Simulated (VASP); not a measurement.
**RbBi: equation of state with PBE**

RbBi:

```
Bi Rb
1.0
     4.68527    0.00000    0.00000
     0.00000    4.68527    0.00000
     0.00000    0.00000    3.85888
Bi Rb
1 1
Direct
  0.00000 0.00000 0.00000
  0.50000 0.50000 0.50000
```

The cell comes from a database or a generator and needn't be the stable form of this composition.

```yaml
Program: VASP 6.6.1
Task: equation of state
Functional: PBE
Potentials_or_basis: VASP PAW PBE potentials, release 64 (Bi_d, Rb_sv)
Cutoff: 520 eV
k_mesh: 6 × 6 × 7
Occupations: fermi-dirac, width 0.05 eV
Spin: no spin polarisation
```

```yaml
Equilibrium_volume: 41.46 Å³/atom
Bulk_modulus_at_fixed_shape_and_positions: 16.4 GPa
Pressure_derivative_of_the_bulk_modulus: 4.5
```

Energy against volume, from the lowest point:
```
volume (Å³/atom)  energy (meV/atom)
          39.813               3.60
          40.660               0.81
          41.507               0.00
          42.355               0.94
          43.202               3.45
          44.049               7.36
          44.896              12.53
```

All runs of the series together: 3.3 min on 1 thread of AMD EPYC 9R45 96-Core Processor (Zen 5), on a shared host.

Caveat: the cell was scaled at fixed shape and fractional positions, which overstates the stiffness of a crystal with free parameters, most of all of layers and chains.
